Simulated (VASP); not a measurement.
**NiTe2 with r2SCAN: from relaxation to properties**

Aim: relax NiTe2 with r2SCAN, compute its properties on that cell and hold them against experiment. The steps: magnetic order: ferromagnetic, magnetic order: antiferromagnetic, q = (0, 0, 1/2), magnetic order: antiferromagnetic, q = (1/2, 1/2, 1/2), magnetic order: antiferromagnetic, q = (1/2, 1/2, 0), the orders side by side, full relaxation (r2SCAN), density, ELF and potential (r2SCAN), band structure (r2SCAN), density of states (r2SCAN), vibrations at Γ (r2SCAN) and band structure (r2SCAN + SOC). The start is a cell from a database of measured crystal structures.

Calculated with VASP 6.6.1; r2SCAN, spin-polarised from a ferromagnetic start (one magnetic atom a cell); plane waves and PAW (Ni, Te), in the first sound run; inputs show where later runs differ.

Experimental background.

For NiTe2, CdI2-type trigonal (1T) (crystals grown from Te solution, 300 K), “Topological Type-II Dirac Fermions Approaching the Fermi Level in a Transition Metal Dichalcogenide NiTe2” (2018, arxiv:1808.07610) gives, by powder XRD, Rietveld: lattice constant a (a from Rietveld refinement) 3.855 ± 0.0009 Å; Raman mode (Eg (tentative assignment)) about 76 cm⁻¹ [tentative assignment: paper says the peak is probably the Eg mode].

The database entry behind the starting cell is an old determination (1938), so it need not match the best structure at ambient conditions.

**1. Starting point**

Symmetry: P-3m1, No. 164, trigonal system. Conventional cell: a = 3.869 Å, b = 3.869 Å, c = 5.308 Å, α = 90.00°, β = 90.00°, γ = 120.00°. Nearest to Ni lie 6 Te at 2.60 Å. Nearest to Te lie 3 Ni at 2.60 Å. Farther neighbours and most contacts between anions are not listed.

Coordinates:

```cif
data_structure
_symmetry_space_group_name_H-M 'P 1'
_symmetry_Int_Tables_number 1
_cell_length_a 3.8690
_cell_length_b 3.8690
_cell_length_c 5.3080
_cell_angle_alpha 90.000
_cell_angle_beta 90.000
_cell_angle_gamma 120.000
_cell_volume 68.81
loop_
_atom_site_label
_atom_site_type_symbol
_atom_site_fract_x
_atom_site_fract_y
_atom_site_fract_z
_atom_site_occupancy
Ni1 Ni 0.00000 0.00000 0.00000 1
Te2 Te 0.33333 0.66667 0.25000 1
Te3 Te 0.66667 0.33333 0.75000 1
```

**2. Magnetic order: ferromagnetic**

The properties of a magnet depend on its order, so a few collinear patterns are compared first on the cell as listed, beginning with all moments parallel. r2SCAN adds the kinetic-energy density, costs more than a GGA and is run with LASPH.

INCAR

```
SYSTEM = NiTe2
PREC = Accurate
ENCUT = 400
EDIFF = 1E-06
NELM = 100
ISMEAR = 0
SIGMA = 0.05
LREAL = .FALSE.
ALGO = Normal
METAGGA = R2SCAN
LASPH = .TRUE.
NBANDS = 19
ISPIN = 2
MAGMOM = 1 0 0
LMAXMIX = 4
LORBIT = 11
LWAVE = .FALSE.
LCHARG = .FALSE.
KPAR = 8
ISIF = 2
```

POSCAR

```
NiTe2
1.0
    3.8690000000      0.0000000000      0.0000000000
   -1.9345000000      3.3506522872      0.0000000000
    0.0000000000      0.0000000000      5.3080000000
Ni Te
1 2
Direct
    0.0000000000      0.0000000000      0.0000000000
    0.3333333333      0.6666666667      0.2500000000
    0.6666666667      0.3333333333      0.7500000000
```

KPOINTS

```
Automatic mesh
0
Gamma
7 7 4
0 0 0
```

PAW data sets: Ni and Te (PBE family, release 64).

Run with:

```console
> mpirun -np 8 vasp_std
```

Log:

```text
[banner, memory and clock lines left out]
running    8 mpi-ranks, on    1 nodes
 distrk:  each k-point on    1 cores,    8 groups
 distr:  one band on    1 cores,    1 groups

 POSCAR found type information on POSCAR NiTe
 POSCAR found :  2 types and       3 ions
|                                                                             |
|           W    W    AA    RRRRR   N    N  II  N    N   GGGG   !!!           |
|           W    W   A  A   R    R  NN   N  II  NN   N  G    G  !!!           |
|           W    W  A    A  R    R  N N  N  II  N N  N  G       !!!           |
|           W WW W  AAAAAA  RRRRR   N  N N  II  N  N N  G  GGG   !            |
|           WW  WW  A    A  R   R   N   NN  II  N   NN  G    G                |
|           W    W  A    A  R    R  N    N  II  N    N   GGGG   !!!           |
|                                                                             |
|     For optimal performance we recommend to set                             |
|       NCORE = 2 up to number-of-cores-per-socket                            |
|     NCORE specifies how many cores store one orbital (NPAR=cpu/NCORE).      |
|     This setting can greatly improve the performance of VASP for DFT.       |
|     The default, NCORE=1 might be grossly inefficient on modern             |
|     multi-core architectures or massively parallel machines. Do your        |
|     Unfortunately you need to use the default for GW and RPA                |
|     calculations (for HF NCORE is supported but not extensively tested      |
|     yet).                                                                   |
|                                                                             |

|                                                                             |
|               ----> ADVICE to this user running VASP <----                  |
|                                                                             |
|     You enforced a specific xc type in the INCAR file but a different       |
|     [... a line on the potential file left out ...]
|     I HOPE YOU KNOW WHAT YOU ARE DOING!                                     |
|                                                                             |

 LDA part: xc-table for (None), standard interpolation
 POSCAR, INCAR and KPOINTS ok, starting setup
 FFT: planning ... GRIDC
 FFT: planning ... GRID_SOFT
 FFT: planning ... GRID
 WAVECAR not read
 entering main loop
       N       E                     dE             d eps       ncg     rms          rms(c)
DAV:   1     0.498655145762E+02    0.49866E+02   -0.75994E+03  2136   0.869E+02
DAV:   2    -0.605656286892E+02   -0.11043E+03   -0.10545E+03  2253   0.204E+02
DAV:   3    -0.673693499833E+02   -0.68037E+01   -0.66885E+01  2619   0.577E+01
DAV:   4    -0.675069222770E+02   -0.13757E+00   -0.13735E+00  2532   0.811E+00
DAV:   5    -0.675108892930E+02   -0.39670E-02   -0.39668E-02  2636   0.148E+00    0.140E+01
DAV:   6    -0.686445283659E+02   -0.11336E+01   -0.35956E+01  2360   0.110E+02    0.225E+01
DAV:   7    -0.636277382933E+02    0.50168E+01   -0.71136E+00  2731   0.615E+01    0.670E+00
DAV:   8    -0.635799095902E+02    0.47829E-01   -0.26859E+00  2679   0.293E+01    0.481E+00
DAV:   9    -0.634876504626E+02    0.92259E-01   -0.50585E-01  2687   0.103E+01    0.147E+00
DAV:  10    -0.634851006179E+02    0.25498E-02   -0.47421E-02  3085   0.299E+00    0.676E-01
DAV:  11    -0.634863609841E+02   -0.12604E-02   -0.52766E-03  2407   0.511E-01    0.344E-01
DAV:  12    -0.634866405902E+02   -0.27961E-03   -0.43018E-04  2730   0.257E-01    0.170E-01
DAV:  13    -0.634865183079E+02    0.12228E-03   -0.31046E-04  2524   0.292E-01    0.704E-02
DAV:  14    -0.634865583031E+02   -0.39995E-04   -0.14073E-04  2991   0.140E-01    0.620E-02
DAV:  15    -0.634865855017E+02   -0.27199E-04   -0.25910E-05  3224   0.561E-02    0.658E-02
DAV:  16    -0.634864721647E+02    0.11334E-03   -0.36915E-04  2453   0.274E-01    0.415E-02
DAV:  17    -0.634864550109E+02    0.17154E-04   -0.19787E-04  3283   0.181E-01    0.172E-02
DAV:  18    -0.634864678670E+02   -0.12856E-04   -0.25294E-05  2583   0.625E-02    0.156E-02
DAV:  19    -0.634864662555E+02    0.16114E-05   -0.31933E-05  2320   0.825E-02    0.515E-03
DAV:  20    -0.634864677800E+02   -0.15245E-05   -0.26939E-06  1939   0.227E-02    0.327E-03
DAV:  21    -0.634864675962E+02    0.18380E-06   -0.11506E-06  1106   0.156E-02
   1 F= -.63486468E+02 E0= -.63484980E+02  d E =-.297470E-02  mag=    -0.0000
```

Run time: 29 s. Hardware: 8 MPI ranks of AMD EPYC 9R45, shared host; peak memory 1.7 GiB; 3.5 min of CPU time.

The logs omit lines about the potential files and the build; timing stands in the text.

From OUTCAR (step 2):

```text
ion  position               nearest neighbor table
   1  0.000  0.000  0.000-   2 2.60   3 2.60   2 2.60   3 2.60   3 2.60   2 2.60
   2  0.333  0.667  0.250-   1 2.60   1 2.60   1 2.60   3 3.47   3 3.47   3 3.47   3 3.47   3 3.47
                             3 3.47
   3  0.667  0.333  0.750-   1 2.60   1 2.60   1 2.60   2 3.47   2 3.47   2 3.47   2 3.47   2 3.47
                             2 3.47

  LATTYP: Found a hexagonal cell.
 ALAT       =     3.8690000000
 C/A-ratio  =     1.3719307315

 Subroutine GETGRP returns: Found 12 space group operations
 (whereof 12 operations were pure point group operations)

The static configuration has the point symmetry D_3d.

 Found     28 irreducible k-points:

   k-points           NKPTS =     28   k-points in BZ     NKDIM =     28   number of bands    NBANDS=     19

   dimension x,y,z NGX =    28 NGY =   28 NGZ =   36
   dimension x,y,z NGXF=    56 NGYF=   56 NGZF=   72

   ENCUT  =  400.0 eV  29.40 Ry    5.42 a.u.   6.31  6.31  8.66*2*pi/ulx,y,z

   NELECT =      22.0000    total number of electrons

 k-points in reciprocal lattice and weights: Automatic mesh
   0.00000000  0.00000000  0.00000000       0.005
   0.14285714  0.00000000  0.00000000       0.031
   0.28571429  0.00000000  0.00000000       0.031
   0.42857143  0.00000000  0.00000000       0.031
   0.14285714  0.14285714  0.00000000       0.031
   0.28571429  0.14285714  0.00000000       0.061
   0.42857143  0.14285714  0.00000000       0.031
   0.28571429  0.28571429  0.00000000       0.031
   0.00000000  0.00000000  0.25000000       0.010
[...]
0.42857143  0.14285714  0.50000000       0.031
   0.28571429  0.28571429  0.50000000       0.031

 average (electrostatic) potential at core
       1 -89.0282       2 -91.9262       3 -91.9262

 E-fermi :   7.8203

 spin component 1
 k-point     1 :       0.0000    0.0000    0.0000
  band No.  band energies     occupation
    ...
      4       4.1683      1.00000
      5       4.1683      1.00000
      6       5.5735      1.00000
      7       5.5736      1.00000
      8       6.0094      1.00000
      9       8.1311      0.00000
     10       8.1311      0.00000
     11       8.8050      0.00000
     12       8.8051      0.00000
     13      10.2702      0.00000
    ...

 k-point     2 :       0.1429    0.0000    0.0000
  band No.  band energies     occupation
    ...
      6       5.3952      1.00000
      7       5.4840      1.00000
      8       5.8913      1.00000
      9       6.6698      1.00000
     10       7.2681      1.00000
     11       8.2812      0.00000
     12       9.4352      0.00000
     13      10.0112      0.00000
     14      12.8980      0.00000
     15      13.9566      0.00000
    ...

 k-point     3 :       0.2857    0.0000    0.0000
  band No.  band energies     occupation
    ...
      7       5.2624      1.00000
      8       5.5927      1.00000
      9       6.0657      1.00000
     10       6.3145      1.00000
     11       6.9732      1.00000
     12       9.0493      0.00000
     13       9.8175      0.00000
     14      11.9959      0.00000
     15      14.7273      0.00000
     16      14.8839      0.00000
    ...

 k-point     4 :       0.4286    0.0000    0.0000
  band No.  band energies     occupation
    ...
      7       4.9714      1.00000
      8       4.9976      1.00000
      9       5.7666      1.00000
     10       5.8286      1.00000
     11       6.1056      1.00000
     12       8.0389      0.00000
     13       9.9070      0.00000
     14      11.5094      0.00000
     15      14.1944      0.00000
     16      14.2536      0.00000
    ...

 k-point     5 :       0.1429    0.1429    0.0000
  band No.  band energies     occupation
    ...
      6       4.6538      1.00000
      7       5.2684      1.00000
      8       5.7065      1.00000
      9       6.1392      1.00000
     10       6.1723      1.00000
     11       8.3692      0.00000
     12       8.6870      0.00000
     13       9.5835      0.00000
     14      12.9774      0.00000
     15      13.7872      0.00000
    ...

 k-point     6 :       0.2857    0.1429    0.0000
  band No.  band energies     occupation
    ...
      7       4.9986      1.00000
      8       5.5216      1.00000
      9       5.7151      1.00000
     10       5.9249      1.00000
     11       7.0762      1.00000
     12       8.2480      0.00000
     13       8.9919      0.00000
     14      12.2170      0.00000
     15      13.2823      0.00000
     16      15.4711      0.00000
    ...

  Total       -0.3781529     -0.3781529     -0.3950670      0.0000000      0.0000000      0.0000000
  in kB       -8.8047894     -8.8047894     -9.1986138      0.0000000      0.0000000      0.0000000
  external PRESSURE =      -8.9360642 kB  Pullay stress =       0.0000000 kB

  energy-cutoff  :      400.00
  volume of cell :       68.81
      direct lattice vectors                 reciprocal lattice vectors
     3.869000000  0.000000000  0.000000000     0.258464720  0.149224675  0.000000000
    -1.934500000  3.350652287  0.000000000     0.000000000  0.298449351  0.000000000
     0.000000000  0.000000000  5.308000000     0.000000000  0.000000000  0.188394876

 POSITION                                       TOTAL-FORCE (eV/Angst)
 -----------------------------------------------------------------------------------
      0.00000      0.00000      0.00000        -0.000000      0.000000     -0.000000
     -0.00000      2.23377      1.32700        -0.000000     -0.000000     -0.310364
      1.93450      1.11688      3.98100         0.000000      0.000000      0.310364
 -----------------------------------------------------------------------------------
    total drift:                               -0.000000     -0.000000     -0.000000

  FREE ENERGIE OF THE ION-ELECTRON SYSTEM (eV)
  ---------------------------------------------------
  free  energy   TOTEN  =       -63.4864675962 eV

  energy  without entropy=      -63.4834928930  energy(sigma->0) =      -63.48498024

 total charge
# of ion       s       p       d       tot
------------------------------------------
    1        0.439   0.507   8.379   9.325
    2        1.406   1.902   0.060   3.367
    3        1.406   1.902   0.060   3.367
--------------------------------------------------
tot          3.251   4.310   8.498  16.060

 magnetization (x)
# of ion       s       p       d       tot
------------------------------------------
    1        0.000  -0.000  -0.000  -0.000
    2       -0.000   0.000   0.000  -0.000
    3       -0.000   0.000   0.000  -0.000
--------------------------------------------------
tot         -0.000   0.000  -0.000  -0.000

[... 6 further parts left out ...]
```

The k-mesh is coarse for a metal. The PAW data sets were made with PBE, which is usual practice but a small mismatch for other functionals.

This step gave:

| Item | Value |
| --- | --- |
| SCF cycles | 21 |
| electrons | 22 |
| bands | 19 |
| irreducible k-points | 28 |
| symmetry operations | 12 |
| free energy (TOTEN) | -63.4865 eV |
| energy at zero smearing | -63.4850 eV |
| Fermi energy | 7.820 eV |
| pressure | -0.8936 GPa |
| metallic | yes |

The spin moment in the PAW sphere vanishes on all atoms.

Force by atom:

| atom | x (eV/Å) | y (eV/Å) | z (eV/Å) | size |
| --- | --- | --- | --- | --- |
| Ni1 | 0.000 | 0.000 | 0.000 | 0.000 |
| Te2 | 0.000 | 0.000 | -0.310 | 0.310 |
| Te3 | 0.000 | 0.000 | 0.310 | 0.310 |

The moments fall under 0.1 μB, and the mesh shows no gap.

[end of part 1 of 7]

[Lines on the potential files, build, host, timing and source positions are cut from VASP's logs without a mark.]

[Logs are printed without paths, hosts, clocks, repeated set-up lines and the standing remarks that a program may print on its own settings, such as how far it seeks lower states.]

[Hosts, paths, dates, database ids (printed as entryN), source tags and the programs' standing remarks are cut or masked in the printed files.]

[A measured line is paired with the nearest computed mode of its activity, which favours agreement.]

[In band tables of VASP the shares of atoms and orbitals are scaled to a sum of 1 inside the atoms' spheres.]
